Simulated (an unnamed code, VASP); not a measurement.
## Li2O in two plane-wave programs

Aim: how closely do two programs agree when they are given the same cell, functional and k mesh? The cell is taken from a series of VASP runs on this material, whose earlier steps may have relaxed, scaled or displaced it; both programs get it as it stands.

Method: plane waves, with VASP 6.6.1 beside it; relaxation of cell and atoms at r2SCAN, in the unnamed code.

## 1. The starting structure

The structure is cubic, space group Fm-3m (No. 225). Conventional cell: a = 4.568 Å, b = 4.568 Å, c = 4.568 Å, α = 90.00°, β = 90.00°, γ = 90.00°. Nearest to O lie 8 Li at 1.98 Å. Nearest to Li lie 4 O at 1.98 Å. Farther neighbours and most contacts between anions are not listed.

## 2. VASP: relaxation of cell and atoms, r2SCAN

The relaxed volume is the usual yardstick between codes: its relative difference is about their pressure difference at one cell divided by the bulk modulus.

Lines of VASP's logs that name or quote its potential files are left out.

INCAR reads:

```
SYSTEM = Li2O
PREC = Accurate
ENCUT = 650
EDIFF = 1E-06
NELM = 100
ISMEAR = 0
SIGMA = 0.03
LREAL = .FALSE.
ALGO = Normal
METAGGA = R2SCAN
LASPH = .TRUE.
NBANDS = 12
LORBIT = 11
LWAVE = .FALSE.
LCHARG = .FALSE.
KPAR = 4
IBRION = 2
NSW = 50
ISIF = 3
EDIFFG = -0.006
```

POSCAR reads:

```
Li2O
1.0
    0.0000000000      2.2840458133      2.2840458133
    2.2840458133      0.0000000000      2.2840458133
    2.2840458133      2.2840458133      0.0000000000
O Li
1 2
Direct
    0.0000000000      0.0000000000      0.0000000000
    0.7500000000      0.7500000000      0.7500000000
    0.2500000000      0.2500000000      0.2500000000
```

KPOINTS reads:

```
Automatic mesh
0
Gamma
8 8 8
0 0 0
```

The projector-augmented-wave data sets are O and Li_sv (PBE family, release 64).

Started as:

```console
mpirun -np 4 vasp_std
```

Numbers of over 12 decimals in the logs are rounded to 6 here.

What it wrote:

```text
[banner, memory and clock lines left out]
running    4 mpi-ranks, on    1 nodes
 distrk:  each k-point on    1 cores,    4 groups
 distr:  one band on    1 cores,    1 groups

 POSCAR found type information on POSCAR O Li
 POSCAR found :  2 types and       3 ions
|                                                                             |
|               ----> ADVICE to this user running VASP <----                  |
|                                                                             |
|     You enforced a specific xc type in the INCAR file but a different       |
|     [... a line on the potential file left out ...]
|     I HOPE YOU KNOW WHAT YOU ARE DOING!                                     |
|                                                                             |

 LDA part: xc-table for (None), standard interpolation
 POSCAR, INCAR and KPOINTS ok, starting setup
 FFT: planning ... GRIDC
 FFT: planning ... GRID_SOFT
 FFT: planning ... GRID
 WAVECAR not read
 entering main loop
       N       E                     dE             d eps       ncg     rms          rms(c)
DAV:   1     0.485257146092E+02    0.48526E+02   -0.69248E+03   696   0.131E+03
DAV:   2    -0.149199325358E+02   -0.63446E+02   -0.60459E+02   816   0.267E+02
DAV:   3    -0.214032147335E+02   -0.64833E+01   -0.64262E+01  1296   0.623E+01
DAV:   4    -0.214574992042E+02   -0.54284E-01   -0.54274E-01   860   0.799E+00
DAV:   5    -0.214578940643E+02   -0.39486E-03   -0.39485E-03   944   0.511E-01    0.676E+00
DAV:   6    -0.167211779678E+02    0.47367E+01   -0.47577E+00   768   0.136E+01    0.206E+00
DAV:   7    -0.168093876202E+02   -0.88210E-01   -0.22301E-01   744   0.378E+00    0.158E+00
DAV:   8    -0.168495845977E+02   -0.40197E-01   -0.18181E-01   752   0.377E+00    0.808E-01
DAV:   9    -0.168476866701E+02    0.18979E-02   -0.17310E-01   744   0.275E+00    0.692E-01
DAV:  10    -0.168389097258E+02    0.87769E-02   -0.22757E-02   768   0.961E-01    0.223E-01
DAV:  11    -0.168381231853E+02    0.78654E-03   -0.29953E-03   784   0.458E-01    0.251E-02
DAV:  12    -0.168381441995E+02   -0.21014E-04   -0.65595E-05   952   0.682E-02    0.134E-02
DAV:  13    -0.168382158681E+02   -0.71669E-04   -0.21847E-05   868   0.368E-02    0.568E-03
DAV:  14    -0.168382216071E+02   -0.57390E-05   -0.27933E-06   796   0.109E-02    0.572E-04
DAV:  15    -0.168382186029E+02    0.30042E-05   -0.77270E-08   392   0.269E-03    0.438E-04
DAV:  16    -0.168382147517E+02    0.38513E-05   -0.79496E-09   380   0.852E-04    0.132E-04
DAV:  17    -0.168382144641E+02    0.28751E-06   -0.43069E-09   384   0.482E-04
   1 F= -.16838214E+02 E0= -.16838214E+02  d E =-.168382E+02
 curvature:   0.00 expect dE= 0.000E+00 dE for cont linesearch  0.000E+00
 trial: gam= 0.00000 g(F)=  0.384E-48 g(S)=  0.898E-07 ort = 0.000E+00 (trialstep = 0.100E+01)
 search vector abs. value=  0.899E-07
 reached required accuracy - stopping structural energy minimisation
```

Hardware: 4 MPI ranks of Intel Xeon Platinum 8259CL at 2.50GHz (Skylake/Cascade Lake), shared host.

OUTCAR, selected parts (step 2):

```text
ion  position               nearest neighbor table
   1  0.000  0.000  0.000-   2 1.98   2 1.98   2 1.98   3 1.98   3 1.98   3 1.98   3 1.98   2 1.98

  LATTYP: Found a face centered cubic cell.
 ALAT       =     4.5680916266

 Subroutine GETGRP returns: Found 48 space group operations
 (whereof 48 operations were pure point group operations)

The static configuration has the point symmetry O_h .

 Found     29 irreducible k-points:

   k-points           NKPTS =     29   k-points in BZ     NKDIM =     29   number of bands    NBANDS=     12

   dimension x,y,z NGX =    28 NGY =   28 NGZ =   28
   dimension x,y,z NGXF=    56 NGYF=   56 NGZF=   56

   ENCUT  =  650.0 eV  47.77 Ry    6.91 a.u.   6.71  6.71  6.71*2*pi/ulx,y,z

   NELECT =      12.0000    total number of electrons

 k-points in reciprocal lattice and weights: Automatic mesh
   0.00000000  0.00000000  0.00000000       0.002
   0.12500000  0.00000000  0.00000000       0.016
   0.25000000  0.00000000  0.00000000       0.016
   0.37500000  0.00000000  0.00000000       0.016
   0.50000000  0.00000000  0.00000000       0.008
   0.12500000  0.12500000  0.00000000       0.012
   0.25000000  0.12500000  0.00000000       0.047
   0.37500000  0.12500000  0.00000000       0.047
   0.50000000  0.12500000  0.00000000       0.047
[...]
-0.37500000  0.50000000  0.12500000       0.023
  -0.25000000  0.50000000  0.25000000       0.012

 average (electrostatic) potential at core
       1 -74.5097       2 -64.7050       3 -64.7050

 E-fermi :   1.3576

 k-point     1 :       0.0000    0.0000    0.0000
  band No.  band energies     occupation
    ...
      2     -42.7792      2.00000
      3     -15.3059      2.00000
      4       1.1174      2.00000
      5       1.1175      2.00000
      6       1.1175      2.00000
      7       7.4971      0.00000
      8      14.4232      0.00000
      9      14.4234      0.00000
     10      14.4234      0.00000
     11      21.6928      0.00000
    ...

 k-point     2 :       0.1250    0.0000    0.0000
  band No.  band energies     occupation
    ...
      2     -42.7909      2.00000
      3     -15.2787      2.00000
      4       0.6144      2.00000
      5       1.0431      2.00000
      6       1.0431      2.00000
      7       7.8996      0.00000
      8      14.4587      0.00000
      9      14.6472      0.00000
     10      14.6473      0.00000
     11      20.1667      0.00000
    ...

 k-point     3 :       0.2500    0.0000    0.0000
  band No.  band energies     occupation
    ...
      2     -42.8240      2.00000
      3     -15.2096      2.00000
      4      -0.4340      2.00000
      5       0.8742      2.00000
      6       0.8742      2.00000
      7       8.9011      0.00000
      8      14.2515      0.00000
      9      14.8622      0.00000
     10      14.8623      0.00000
     11      19.3709      0.00000
    ...

  Total       -0.0013640     -0.0013640     -0.0013640      0.0000000      0.0000000      0.0000000
  in kB       -0.0917023     -0.0917023     -0.0917023      0.0000000      0.0000000      0.0000000
  external PRESSURE =      -0.0917023 kB  Pullay stress =       0.0000000 kB

  energy-cutoff  :      650.00
  volume of cell :       23.83
      direct lattice vectors                 reciprocal lattice vectors
     0.000000000  2.284045813  2.284045813    -0.218909795  0.218909795  0.218909795
     2.284045813  0.000000000  2.284045813     0.218909795 -0.218909795  0.218909795
     2.284045813  2.284045813  0.000000000     0.218909795  0.218909795 -0.218909795

 POSITION                                       TOTAL-FORCE (eV/Angst)
 -----------------------------------------------------------------------------------
      0.00000      0.00000      0.00000         0.000000     -0.000000      0.000000
      3.42607      3.42607      3.42607        -0.000000      0.000000     -0.000000
      1.14202      1.14202      1.14202         0.000000     -0.000000      0.000000
 -----------------------------------------------------------------------------------
    total drift:                                0.000000      0.000000      0.000000

  FREE ENERGIE OF THE ION-ELECTRON SYSTEM (eV)
  ---------------------------------------------------
  free  energy   TOTEN  =       -16.8382144641 eV

  energy  without entropy=      -16.8382144641  energy(sigma->0) =      -16.83821446

 reached required accuracy - stopping structural energy minimisation

 total charge
# of ion       s       p       d       tot
------------------------------------------
    1        1.534   3.543   0.000   5.077
    2        2.034   0.035   0.000   2.069
    3        2.034   0.035   0.000   2.069
--------------------------------------------------
tot          5.601   3.613   0.000   9.214

[... 3 further parts left out ...]
```

## 3. The unnamed code: relaxation of cell and atoms, r2SCAN

The unnamed code runs on its default PAW (the set named soft_2) files.

The same cell, functional, mesh and smearing now go to the unnamed code, which takes its cutoff from its data sets.

input.yaml reads:

```yaml
crystal:
  lattice:
    - [0.0, 2.2840458133, 2.2840458133]
    - [2.2840458133, 0.0, 2.2840458133]
    - [2.2840458133, 2.2840458133, 0.0]
  atoms:
    - { symbol: O, position: [0.0, 0.0, 0.0] }
    - { symbol: Li, position: [0.75, 0.75, 0.75] }
    - { symbol: Li, position: [0.25, 0.25, 0.25] }
hamiltonian:
  xc: r2scan
  pseudopotentials: { kind: paw }
kpoints:
  mp_grid: { grid: [8, 8, 8] }
scf:
  occupations: { method: gaussian, width: 0.03 }
relax:
  f_tol: 0.01
  max_steps: 60
  cell: { stress_tol: 0.05 }
output:
  forces: true
  stress: true
```

Started as:

```console
dft run input.yaml --threads 4 --pin off --max-ram 9216MiB --backend cpu --events-out ev --progress --plain --runs-dir out
```

What it wrote:

```text
Engine: dft, aarch64-unknown-linux-gnu
Pseudopotentials: kind: paw
Pseudopotential: O, paw, valence charge 6, recommended cutoff 500 eV (meta_gga), O.paw
Pseudopotential: Li, paw, valence charge 3, recommended cutoff 500 eV (meta_gga), Li.paw
Functional definition: r2SCAN
  parameter k0 = 0.174
  parameter k1 = 0.065
  parameter a1 = 4.9479
  exchange = r2scan_x(k0 = k0, k1 = k1, a1 = a1)
  correlation = r2scan_c
Crystal: 3 atoms, lattice volume = 23.831 Å³
Basis set: ecut = 500 eV, 609 PW (Γ), exchange–correlation on 96×96×96 points (64 copies of the dense FFT grid, shifted against one another)
Bands: 10, of which v1, the nominal top of the filled ones, is band 6 counted from 1 (5 counted from 0)
Symmetry: 48 space group operations
Space group: Fm-3m (ITA 225), of the structure as read, at distance tolerance 2.9e-5 Å
k-points: 29 of 512
Non-local potential: O, projectors of the file, l = 0: 2, l = 1: 2, l = 2: 1
Non-local potential: Li, projectors of the file, l = 0: 3, l = 1: 2, l = 2: 1
PAW form: soft (Blöchl's): semilocal exchange-correlation on the pseudo side does not see the compensation charge
PAW frozen core: O, regenerated for the run's functional (the file was generated under x = pbe(κ = 0.804, μ = 0.219515), c = pbe(β = 0.066725))
PAW one-centre angular grid: O, 302 points (default); XC on 160 Gauss nodes
PAW one-centre angular grid: Li, 302 points (default); XC on 327 of its mesh's 2665 points in the sphere
Initial density: superposition of atomic densities (neutral atoms: chi_scale 0, normalization atom), corrected by the library's trained network
Initial wavefunctions: pseudopotential atomic-orbital guess
Functional: x = r2scan, c = r2scan; τ floored in thin density (d = 2e-4 eV/Å³)
SCF iter   1: F=—  HF=-982.102541 eV  |F-HF|=—  |Δ(HF+E_count)|=         —  Δρ=6.79e-3  dr2=1.20e-2  dr2_τ=6.34e-2  ethr=1.77e-3  ⟨swp⟩=5.7  Hψ=1689  notcnv=0
preconditioner: auto → none  [insulator: Δε(μ)=5.885 eV  Ē_g=17.608 eV  σ=0.030 eV  W_gap=1.00  n_scr=8 (ndim 8)  ℏωp=21.5 eV  f_vac=0.000  D(μ)=0.00/eV (n_scr^D=0)  ε∞_Penn≈2.5]
SCF iter   2: F=—  HF=-982.197108 eV  |F-HF|=—  |Δ(HF+E_count)|=   9.46e-2  Δρ=5.17e-3  dr2=2.16e-3  dr2_τ=6.72e-4  ethr=1.00e-4  ⟨swp⟩=3.0  Hψ=921  notcnv=0
SCF iter   3: F=—  HF=-982.196906 eV  |F-HF|=—  |Δ(HF+E_count)|=   2.03e-4  Δρ=1.73e-3  dr2=5.20e-4  dr2_τ=4.28e-5  ethr=1.80e-5  ⟨swp⟩=2.1  Hψ=476  notcnv=0
SCF iter   4: F=—  HF=-982.196850 eV  |F-HF|=—  |Δ(HF+E_count)|=   5.59e-5  Δρ=6.39e-4  dr2=4.89e-5  dr2_τ=4.70e-6  ethr=4.33e-6  ⟨swp⟩=1.0  Hψ=290  notcnv=0
SCF iter   5: F=—  HF=-982.196844 eV  |F-HF|=—  |Δ(HF+E_count)|=   5.54e-6  Δρ=1.44e-4  dr2=1.35e-6  dr2_τ=3.31e-7  ethr=4.08e-7  ⟨swp⟩=1.1  Hψ=294  notcnv=0
SCF iter   6: F=-982.196844 eV  HF=-982.196844 eV  |F-HF|=3.21e-8  |Δ(HF+E_count)|=   1.79e-7  Δρ=2.69e-5  dr2=5.24e-8  dr2_τ=8.92e-9  ethr=8.33e-10  ⟨swp⟩=2.0  Hψ=1042  notcnv=0
SCF 1 converged in 6 iterations: F = -982.196844 eV  dr2 = 5.24e-8
  greatest PAW one-centre occupation: 0.999 electrons in one spin orbital (limit 2), on the Li atom at site 2 (counted from 0), in its partial waves of l = 0
relax step   1: F+E_penalty+E_count = -982.19684432 eV  Δ(F+E_penalty+E_count) = +0.000e0 eV  max|allowed force component| = 3.392e-17 eV/Å  Δτ_max = 0.0000 Å  P = +0.275 GPa  Ω = 23.831 Å³  (6 SCF iters, dr2 threshold 1.00e-7 eV, accepted)
[...]
relax step   2: F+E_penalty+E_count = -982.19687203 eV  Δ(F+E_penalty+E_count) = -2.771e-5 eV  max|allowed force component| = 1.187e-16 eV/Å  Δτ_max = 0.0000 Å  P = +0.188 GPa  Ω = 23.855 Å³  energy of the carried Pulay correction = -6.041e-6 eV  (3 SCF iters, dr2 threshold 1.89e-7 eV, accepted)
[...]
relax step   3: F+E_penalty+E_count = -982.19688905 eV  Δ(F+E_penalty+E_count) = -1.702e-5 eV  max|allowed force component| = 1.295e-16 eV/Å  Δτ_max = 0.0000 Å  P = +0.002 GPa  Ω = 23.905 Å³  energy of the carried Pulay correction = -1.907e-5 eV  (4 SCF iters, dr2 threshold 8.81e-8 eV, accepted)
[...]
relax step   4: F+E_penalty+E_count = -982.19690329 eV  Δ(F+E_penalty+E_count) = -1.424e-5 eV  max|allowed force component| = 1.234e-16 eV/Å  Δτ_max = 0.0000 Å  P = +0.002 GPa  Ω = 23.905 Å³  stress off target by 2.31e-3 GPa  SCF on the basis re-selected at this cell (its energy is not comparable with the rows above)  (4 SCF iters)
basis re-selected at this cell: Δ(F+E_penalty+E_count) = -1.424e-5 eV, ΔP = -0.000 GPa vs the last step (what re-selecting the basis moved, of the pressure what is left beyond the Pulay correction that the steps carried, after the strain that the cell walked since its last selection, with what the two solves' SCF thresholds leave and, on support functions, any second-order correction that the steps lacked; it is no m [...]
SCF converged after 4 iterations
Free energy (F): -982.196903 eV
Harris-Foulkes:  -982.196903 eV  (|F-HF|=5.68e-13)
Internal energy: -982.196903 eV  (E = F + TS)
E sigma→0 (E₀):  -982.196903 eV
Fermi energy:    5.617842 eV
--- Per-component energies (eV) ---
  E_band       = -182.789170
  E_kinetic    = 224.593156
  E_local      = -562.317735  (includes V_loc(G=0)·N_el)
  E_nonlocal   = -18.737507
  E_hartree    = 186.535976
  E_xc         = -96.850828
  E_vxc        = -139.486850  (∫ρ·V_xc dr)
  E_paw        = -203.780966  (= ΣΔE_a)
  E_vpaw       = -68.955400  (= ΣTr[D̂ρ^β])
  E_aug_tail   = 0.000911  (compensation charges beyond the density's cutoff)
  E_vtau       = 9.042285  (kinetic-family band-sum trace: ∫τ·v_τ [+ j·A + Jᵃ·Aᵃ] dr)
  E_ewald      = -511.607970
  E_core_change = -0.031941  (= ΣΔE_core)
  E_smearing   = -0.000000  (= −TS)
  E_closure    = -0.000000  (closes the sum)
  Σ components = -982.196903   (vs F -982.196903, Δ=0.00e0)
--- Forces (eV/Å), atoms counted from 1 ---
  atom   1  O     -0.00000000    -0.00000000    -0.00000000
  atom   2  Li    -0.00000000    -0.00000000    -0.00000000
  atom   3  Li     0.00000000     0.00000000     0.00000000
  max |Σ_I F_I| component: 2.78e-17 eV/Å
--- Stress (GPa, compression-positive) ---
        0.002309      -0.000000      -0.000000
        0.000000       0.002309       0.000000
       -0.000000       0.000000       0.002309
  P = ⅓ Tr σ = 0.0023 GPa (0.023 kbar)
--- Relaxed structure (3 steps of the walk, 3 accepted, 1 SCFs on fresh bases) ---
  F+E_penalty+E_count = -982.19690329 eV   max|allowed force component| = 1.234e-16 eV/Å   (the final SCF, on the basis selected at the relaxed cell)
  cell:  # Å, volume = 23.9052 Å³
    - [0, 2.286409, 2.286409]
    - [2.286409, 0, 2.286409]
    - [2.286409, 2.286409, 0]
  atoms:
    - { symbol: O, position: [0, 0, 0] }
    - { symbol: Li, position: [0.750000, 0.750000, 0.750000] }
    - { symbol: Li, position: [0.25, 0.25, 0.25] }
```

Wall time 1.5 s (4 threads of Arm Neoverse V1, shared host); peak memory 0.34 GiB; 4.6 s of CPU time.

## 4. Side by side

Known differences besides the potentials themselves: VASP keeps PBE cores, the unnamed code makes them for the functional; both relaxations stop at a tolerance, which leaves soft axes loose, and VASP keeps its plane-wave basis; the cutoff is 500 eV in the unnamed code and 650 eV in VASP; the unnamed code adds a Pulay correction to the stress that steers its cell, VASP none. Total energies have different zeros and are not compared.

The two programs side by side:

```
                                         quantity  unnamed  VASP  difference
                                      volume (Å³)   23.91  23.83     +0.31 %
edge a after relaxation, in the typed setting (Å)   3.233  3.230     +0.11 %
```

The walks stopped with 0.00 GPa left in the unnamed code and -0.01 GPa in VASP; each walk ends within a tolerance, so the volume difference is uncertain by about these residues over the bulk modulus, most in soft cells.

## 5. What came out

```
difference in volume (relaxation of cell and atoms, r2SCAN) : 0.31 %
```

**Reading.** The difference in volume is 0.31 % (relaxation of cell and atoms, r2SCAN), within the 1.2 % picked in this series as the mark of a large difference, as far as the stopping tolerances let one tell. 1 further run of this series is not shown here. Such differences can come from data sets, numerical settings and the points named under the comparisons, not from the functional's error against experiment.

[Lines on the potential files, build, host, timing and source positions are cut from VASP's logs without a mark.]

[Logs are printed without paths, hosts, clocks, repeated set-up lines and the standing remarks that a program may print on its own settings, such as how far it seeks lower states.]

[Hosts, paths, dates, database ids (printed as entryN), source tags and the programs' standing remarks are cut or masked in the printed files.]
